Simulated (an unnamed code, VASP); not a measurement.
**Ge (Germanium): VASP beside the unnamed code**

One calculation is typed for both programs; each brings its own data sets. How far apart do they land? The structure shown comes from an earlier run, which isn't shown and may have moved the atoms alone.

Calculated with the unnamed code; plane waves, with VASP 6.6.1 beside it; LDA.

### 1. The structure

The structure is cubic, space group Fd-3m (No. 227). Conventional cell: a = 5.652 Å, b = 5.652 Å, c = 5.652 Å, α = 90.00°, β = 90.00°, γ = 90.00°. Nearest to Ge lie 4 Ge at 2.45 Å.

As a file:

```cif
data_structure
_symmetry_space_group_name_H-M 'Fd-3m:1'
_symmetry_Int_Tables_number 227
_cell_length_a 5.6515
_cell_length_b 5.6515
_cell_length_c 5.6515
_cell_angle_alpha 90.000
_cell_angle_beta 90.000
_cell_angle_gamma 90.000
_cell_volume 180.51
loop_
_atom_site_label
_atom_site_type_symbol
_atom_site_symmetry_multiplicity
_atom_site_Wyckoff_symbol
_atom_site_fract_x
_atom_site_fract_y
_atom_site_fract_z
_atom_site_occupancy
Ge1 Ge 8 b 0.00000 0.00000 0.50000 1
```

### 2. The unnamed code: elastic constants, LDA

The unnamed code runs on its default PAW (the set named soft_2) files.

Elastic constants are differences of stresses under small strains, so they test the stress and the mesh.

Contents of input.yaml:

```yaml
crystal:
  lattice:
    - [0.0, 2.8257503681, 2.8257503681]
    - [2.8257503681, 0.0, 2.8257503681]
    - [2.8257503681, 2.8257503681, 0.0]
  atoms:
    - { symbol: Ge, position: [0.0, 0.0, 0.0] }
    - { symbol: Ge, position: [0.25, 0.25, 0.25] }
kpoints:
  mp_grid: { grid: [4, 4, 4] }
hamiltonian:
  xc: lda
scf:
  occupations: { method: methfessel_paxton, width: 0.25 }
output:
  forces: true
  stress: true
  eigenvalues: true
elastic:
  mode: relaxed_ion
  stencil: two_point
  amplitude: 0.01
```

On the command line:

```
$ dft run input.yaml --threads 4 --pin off --max-ram 16384MiB --backend cpu --events-out ev --progress --plain --runs-dir out
```

Numbers of over 12 decimals in the logs are rounded to 6 here.

Log:

```text
Engine: dft, aarch64-unknown-linux-gnu
Pseudopotentials: kind: paw
Pseudopotential: Ge, paw, valence charge 14, recommended cutoff 420 eV (normal), Ge.paw
Functional definition: SPW92
  exchange = slater_x
  correlation = pw_c
Crystal: 2 atoms, lattice volume = 45.126 Å³
Basis set: ecut = 420 eV, 893 PW (Γ)
Bands: 18, of which v1, the nominal top of the filled ones, is band 14 counted from 1 (13 counted from 0)
Symmetry: 48 space group operations
Space group: Fd-3m (ITA 227), of the structure as read, at distance tolerance 3.6e-5 Å
k-points: 8 of 64
Non-local potential: Ge, projectors of the file, l = 0: 2, l = 1: 2, l = 2: 3, l = 3: 1
PAW form: soft (Blöchl's): semilocal exchange-correlation on the pseudo side does not see the compensation charge
PAW frozen core: Ge, regenerated for the run's functional, and the local potential with it (the file was generated under x = pbe(κ = 0.804, μ = 0.219515), c = pbe(β = 0.066725))
PAW one-centre angular grid: Ge, 590 points (default); XC on 64 Gauss nodes
Initial density: superposition of atomic densities (neutral atoms: chi_scale 0, normalization atom), corrected by the library's trained network
Initial wavefunctions: pseudopotential atomic-orbital guess
Functional: x = slater, c = lda
SCF iter   1: F=—  HF=-8431.172610 eV  |F-HF|=—  |Δ(HF+E_count)|=         —  Δρ=4.52e-3  dr2=5.22e-3  ethr=1.77e-3  ⟨swp⟩=4.9  Hψ=603  notcnv=0
preconditioner: auto → none  [insulator: Δε(μ)=0.169 eV  Ē_g=23.395 eV  σ=0.250 eV  W_gap=0.50  n_scr=14 (ndim 8)  ℏωp=29.2 eV  f_vac=0.078  D(μ)=0.71/eV (n_scr^D=0)  ε∞_Penn≈2.6]
SCF iter   2: F=—  HF=-8431.169762 eV  |F-HF|=—  |Δ(HF+E_count)|=   2.85e-3  S|Δr|=    0.00e0  Δρ=2.29e-3  dr2=8.88e-4  ethr=1.86e-5  ⟨swp⟩=1.9  Hψ=251  notcnv=0
SCF iter   3: F=—  HF=-8431.169538 eV  |F-HF|=—  |Δ(HF+E_count)|=   2.24e-4  S|Δr|=    0.00e0  Δρ=6.33e-4  dr2=1.05e-4  ethr=3.17e-6  ⟨swp⟩=2.0  Hψ=229  notcnv=0
SCF iter   4: F=—  HF=-8431.169380 eV  |F-HF|=—  |Δ(HF+E_count)|=   1.58e-4  S|Δr|=    0.00e0  Δρ=1.70e-4  dr2=1.01e-5  ethr=3.74e-7  ⟨swp⟩=2.0  Hψ=258  notcnv=0
SCF iter   5: F=—  HF=-8431.169372 eV  |F-HF|=—  |Δ(HF+E_count)|=   8.24e-6  S|Δr|=    0.00e0  Δρ=1.35e-4  dr2=3.14e-6  ethr=3.61e-8  ⟨swp⟩=2.0  Hψ=258  notcnv=0
SCF iter   6: F=—  HF=-8431.169371 eV  |F-HF|=—  |Δ(HF+E_count)|=   5.65e-7  S|Δr|=    0.00e0  Δρ=5.91e-5  dr2=6.34e-7  ethr=1.12e-8  ⟨swp⟩=2.0  Hψ=224  notcnv=0
SCF iter   7: F=—  HF=-8431.169371 eV  |F-HF|=—  |Δ(HF+E_count)|=   6.82e-7  S|Δr|=    0.00e0  Δρ=1.02e-5  dr2=1.81e-8  ethr=2.26e-9  ⟨swp⟩=2.0  Hψ=239  notcnv=0
SCF iter   8: F=—  HF=-8431.169371 eV  |F-HF|=—  |Δ(HF+E_count)|=   1.84e-8  S|Δr|=    0.00e0  Δρ=8.45e-7  dr2=1.08e-10  ethr=6.46e-11  ⟨swp⟩=2.0  Hψ=258  notcnv=0
SCF iter   9: F=—  HF=-8431.169371 eV  |F-HF|=—  |Δ(HF+E_count)|=  1.09e-10  S|Δr|=    0.00e0  Δρ=4.95e-8  dr2=5.64e-13  ethr=3.86e-13 (applied; sched 1.00e-12)  ⟨swp⟩=2.0  Hψ=234  notcnv=0
SCF iter  10: F=-8431.169371 eV  HF=-8431.169371 eV  |F-HF|=1.82e-12  |Δ(HF+E_count)|=    0.00e0  S|Δr|=    0.00e0  Δρ=4.16e-9  dr2=4.18e-15  ethr=1.00e-12  ⟨swp⟩=4.0  Hψ=512  notcnv=0
SCF 1 converged in 10 iterations: F = -8431.169371 eV  dr2 = 4.18e-15
  greatest PAW one-centre occupation: 0.998 electrons in one spin orbital (limit 2), on the Ge atom at site 1 (counted from 0), in its partial waves of l = 2
Crystal: 2 atoms, lattice volume = 44.675 Å³
Symmetry: 16 space group operations
k-points: 13 of 64
Initial density: handed on by an earlier stage of this run
Initial wavefunctions: those handed on with the density
iter 1 solved again at ethr=8.12e-7 eV; its pass at ethr=3.10e-3 eV (dr2=2.27e-4 eV) is discarded
SCF iter   1: F=—  HF=-8431.168195 eV  |F-HF|=—  |Δ(HF+E_count)|=         —  Δρ=8.08e-4  dr2=2.35e-4  ethr=8.12e-7  ⟨swp⟩=2.1  Hψ=1273  notcnv=0
preconditioner: auto → Kerker (q_TF=auto, 2.524 Å⁻¹)  [metal: Δε(μ)=0.078 eV  Ē_g=23.409 eV  σ=0.250 eV  W_gap=0.26  n_scr=14 (ndim 8)  ℏωp=29.4 eV  f_vac=0.068  D(μ)=0.74/eV (n_scr^D=0)]
SCF iter   2: F=—  HF=-8431.168176 eV  |F-HF|=—  |Δ(HF+E_count)|=   1.89e-5  S|Δr|=    0.00e0  Δρ=5.22e-4  dr2=1.14e-4  ethr=8.12e-7  ⟨swp⟩=1.0  Hψ=234  notcnv=0
SCF iter   3: F=—  HF=-8431.168156 eV  |F-HF|=—  |Δ(HF+E_count)|=   2.02e-5  S|Δr|=    0.00e0  Δρ=9.75e-5  dr2=5.21e-6  ethr=4.08e-7  ⟨swp⟩=1.9  Hψ=259  notcnv=0
SCF iter   4: F=—  HF=-8431.168158 eV  |F-HF|=—  |Δ(HF+E_count)|=   1.95e-6  S|Δr|=    0.00e0  Δρ=5.22e-5  dr2=1.78e-6  ethr=1.86e-8  ⟨swp⟩=2.0  Hψ=367  notcnv=0
SCF iter   5: F=—  HF=-8431.168157 eV  |F-HF|=—  |Δ(HF+E_count)|=   1.23e-6  S|Δr|=    0.00e0  Δρ=1.20e-5  dr2=3.45e-8  ethr=6.35e-9  ⟨swp⟩=2.0  Hψ=418  notcnv=0
SCF iter   6: F=—  HF=-8431.168157 eV  |F-HF|=—  |Δ(HF+E_count)|=   2.87e-8  S|Δr|=    0.00e0  Δρ=3.02e-6  dr2=2.65e-9  ethr=1.23e-10  ⟨swp⟩=2.0  Hψ=409  notcnv=0
[...]
SCF iter   5: F=—  HF=-8431.169392 eV  |F-HF|=—  |Δ(HF+E_count)|=   1.35e-8  S|Δr|=    0.00e0  Δρ=3.27e-6  dr2=7.44e-9  ethr=2.57e-10  ⟨swp⟩=1.9  Hψ=393  notcnv=0
SCF iter   6: F=—  HF=-8431.169392 eV  |F-HF|=—  |Δ(HF+E_count)|=  7.99e-10  S|Δr|=    0.00e0  Δρ=1.96e-6  dr2=1.15e-9  ethr=2.66e-11  ⟨swp⟩=2.0  Hψ=577  notcnv=0
SCF iter   7: F=—  HF=-8431.169392 eV  |F-HF|=—  |Δ(HF+E_count)|=   1.99e-9  S|Δr|=    0.00e0  Δρ=4.88e-7  dr2=9.46e-11  ethr=4.10e-12  ⟨swp⟩=2.0  Hψ=577  notcnv=0
SCF iter   8: F=—  HF=-8431.169392 eV  |F-HF|=—  |Δ(HF+E_count)|=  4.55e-11  S|Δr|=    0.00e0  Δρ=1.06e-7  dr2=3.58e-12  ethr=3.38e-13 (applied; sched 1.00e-12)  ⟨swp⟩=2.1  Hψ=408  notcnv=0
SCF iter   9: F=—  HF=-8431.169392 eV  |F-HF|=—  |Δ(HF+E_count)|=  5.46e-12  S|Δr|=    0.00e0  Δρ=1.98e-8  dr2=1.41e-13  ethr=1.28e-14 (applied; sched 1.00e-12)  ⟨swp⟩=2.0  Hψ=580  notcnv=0
SCF iter  10: F=-8431.169392 eV  HF=-8431.169392 eV  |F-HF|=0.00e0  |Δ(HF+E_count)|=  3.64e-12  S|Δr|=    0.00e0  Δρ=3.60e-9  dr2=6.04e-15  ethr=1.00e-12  ⟨swp⟩=4.0  Hψ=1032  notcnv=0
SCF 10 converged in 10 iterations: F = -8431.169392 eV  dr2 = 6.04e-15
relax step   2: F+E_penalty+E_count = -8431.16939188 eV  Δ(F+E_penalty+E_count) = -7.491e-4 eV  max|allowed force component| = 5.004e-3 eV/Å  Δτ_max = 0.0069 Å  (10 SCF iters, accepted)
[...]
relax step   3: F+E_penalty+E_count = -8431.16939355 eV  Δ(F+E_penalty+E_count) = -1.668e-6 eV  max|allowed force component| = 2.358e-4 eV/Å  Δτ_max = 0.0003 Å  (8 SCF iters, accepted)
[...]
relax step   4: F+E_penalty+E_count = -8431.16939356 eV  Δ(F+E_penalty+E_count) = -3.694e-9 eV  max|allowed force component| = 7.040e-7 eV/Å  Δτ_max = 0.0000 Å  (6 SCF iters, accepted)
iter 1 solved again at ethr=1.00e-12 eV; its pass at ethr=3.10e-3 eV (dr2=2.41e-14 eV) is discarded
SCF iter   1: F=—  HF=-8431.169394 eV  |F-HF|=—  |Δ(HF+E_count)|=         —  Δρ=4.90e-9  dr2=1.25e-14  ethr=1.00e-12  ⟨swp⟩=1.3  Hψ=1461  notcnv=0
SCF iter   2: F=-8431.169394 eV  HF=-8431.169394 eV  |F-HF|=3.64e-12  |Δ(HF+E_count)|=  3.64e-12  S|Δr|=    0.00e0  Δρ=3.08e-9  dr2=6.42e-15  ethr=1.00e-12  ⟨swp⟩=4.1  Hψ=1118  notcnv=0
SCF 13 converged in 2 iterations: F = -8431.169394 eV  dr2 = 6.42e-15
SCF converged after 10 iterations
Stability not checked: this state was not tested for a lower state beside it, because cold or Methfessel-Paxton smearing, or corrected tetrahedra, fill the levels in a way that the test cannot read (fill_not_monotonic; see scf.lower_state_search)
Free energy (F): -8431.169371 eV
Harris-Foulkes:  -8431.169371 eV  (|F-HF|=1.82e-12)
Internal energy: -8431.163058 eV  (E = F + TS)
E sigma→0 (E₀):  -8431.167792 eV
Entropy (-TS):   -0.006313 eV (-3.156 meV/atom)
Fermi energy:    8.310533 eV
Step filling:    the computed levels leave a gap of 0.0000 eV = 0.0 smearing widths at the electron count; against every level under it full and every level over it empty, smearing changes F+E_penalty+E_count by -4.715 meV and its σ→0 estimate by -3.137 meV
--- Per-component energies (eV) ---
  E_band       = -307.049787
  E_kinetic    = 224.743830
  E_local      = -4948.965946  (includes V_loc(G=0)·N_el)
  E_nonlocal   = 843.626722
  E_hartree    = 2169.515138
  E_xc         = -150.698838
  E_vxc        = -130.646083  (∫ρ·V_xc dr)
  E_paw        = -3883.061903  (= ΣΔE_a)
  E_vpaw       = -634.839216  (= ΣTr[D̂ρ^β])
  E_aug_tail   = 0.000632  (compensation charges beyond the density's cutoff)
  E_ewald      = -2690.139345
  E_core_change = 3.816652  (= ΣΔE_core)
  E_smearing   = -0.006313  (= −TS)
  E_closure    = -0.000000  (closes the sum)
  Σ components = -8431.169371   (vs F -8431.169371, Δ=0.00e0)
--- Forces (eV/Å), atoms counted from 1 ---
  atom   1  Ge    -0.00000000    -0.00000000     0.00000000
  atom   2  Ge    -0.00000000    -0.00000000     0.00000000
  max |Σ_I F_I| component: 1.30e-16 eV/Å
--- Stress (GPa, compression-positive) ---
        0.001469       0.000000       0.000000
        0.000000       0.001469       0.000000
        0.000000      -0.000000       0.001469
  P = ⅓ Tr σ = 0.0015 GPa (0.015 kbar)
--- Band table (eV; the first three rows and the last of 8) ---
  k-point 0: bands = [... 10 lower, -4.5046, 8.1884, 8.3447, 8.3447, 8.3447, 10.8562, 10.8562, 10.8562]
  k-point 1: bands = [... 10 lower, -3.7603, 3.5599, 7.4557, 7.4557, 8.8857, 11.9361, 11.9361, 13.8593]
  k-point 2: bands = [... 10 lower, -2.4086, 0.6758, 6.9322, 6.9322, 8.3881, 12.0431, 12.0431, 15.2840]
  k-point 7: bands = [... 10 lower, -0.5124, -0.5124, 4.3978, 4.3978, 12.5831, 12.5831, 12.9746, 12.9746]
--- Elastic constants: 2 strain directions × 2 members + reference (group order 48) ---
  dense FFT box of the reference and of every strained cell: 27×27×27
  strains applied: 11, 23; error gains: componentwise 1.00 (the most a stress slope's error grows in a printed constant), spectral 1.73 (1 for all six strains in a standard setting)
  C = ∂σ_k/∂η_j (tension-positive GPa; Voigt order 11 22 33 23 13 12):
        88.085     37.136     37.136      0.000      0.000      0.000
        37.136     88.085     37.136      0.000      0.000     -0.000
        37.136     37.136     88.085      0.000     -0.000     -0.000
         0.000     -0.000     -0.000      0.768     -0.000     -0.000
         0.000      0.000     -0.000     -0.000      0.768      0.000
        -0.000      0.000      0.000     -0.000     -0.000      0.768
  reference stress σ⁰ (GPa):     -0.001     -0.001     -0.001      0.000     -0.000     -0.000
  C* (energy form; C + prestress term) asymmetry max|C*_kj − C*_jk| = 7.105e-15 GPa — a small one proves nothing (zero by symmetry where the batch's group is 432, −43m or m−3m); a large one is finite-difference/SCF noise where every solve meets its electron count
  moduli (Voigt/Reuss/Hill, GPa): K = 54.12/54.12/54.12   G = 10.65/1.26/5.95   E = 17.23   ν = 0.447
  mechanically stable: yes (min eigenvalue of sym C = 0.77 GPa)
  strain η (Voigt 11):  stress-route row diagonal C_11 = 88.09 GPa, energy-path curvature d²(F+E_count+ΔE)/dδ²/Ω₀ = 87.89 GPa
         δ    σ_11 (GPa)             F (eV)   n_scf  n_hpsi   n_pw
    -1.000e-2      -0.8677       -8431.1681566       9    4740    893   relax 0 steps, max|allowed force component| 1.14e-16 eV/Å
     1.000e-2       0.8940       -8431.1681318       7    3621    910   relax 0 steps, max|allowed force component| 4.16e-17 eV/Å
  strain η (Voigt 23):  stress-route row diagonal C_44 = 0.77 GPa, energy-path curvature d²(F+E_count+ΔE)/dδ²/Ω₀ = -1.10 GPa
         δ    σ_23 (GPa)             F (eV)   n_scf  n_hpsi   n_pw
    -1.000e-2      -0.0077       -8431.1693936       2    2781    894   relax 4 steps, max|allowed force component| 4.02e-5 eV/Å
     1.000e-2       0.0077       -8431.1693936       2    2829    894   relax 4 steps, max|allowed force component| 7.04e-7 eV/Å
```

Wall time 2.7 s (4 threads of Arm Neoverse V2, shared host); peak memory 0.3 GiB.

In the SCF lines HF is the Harris–Foulkes energy and dr2 the Hartree energy of the density residual, in eV; the loop may stop once dr2 is under the threshold and the program's other checks hold. Hψ counts applications of the Hamiltonian.

(Part 1 of 2 ends here.)

[Lines on the potential files, build, host, timing and source positions are cut from VASP's logs without a mark.]

[Logs are printed without paths, hosts, clocks, repeated set-up lines and the standing remarks that a program may print on its own settings, such as how far it seeks lower states.]

[Hosts, paths, dates, database ids (printed as entryN), source tags and the programs' standing remarks are cut or masked in the printed files.]

[VASP runs that did not converge can be left out without a line of their own.]
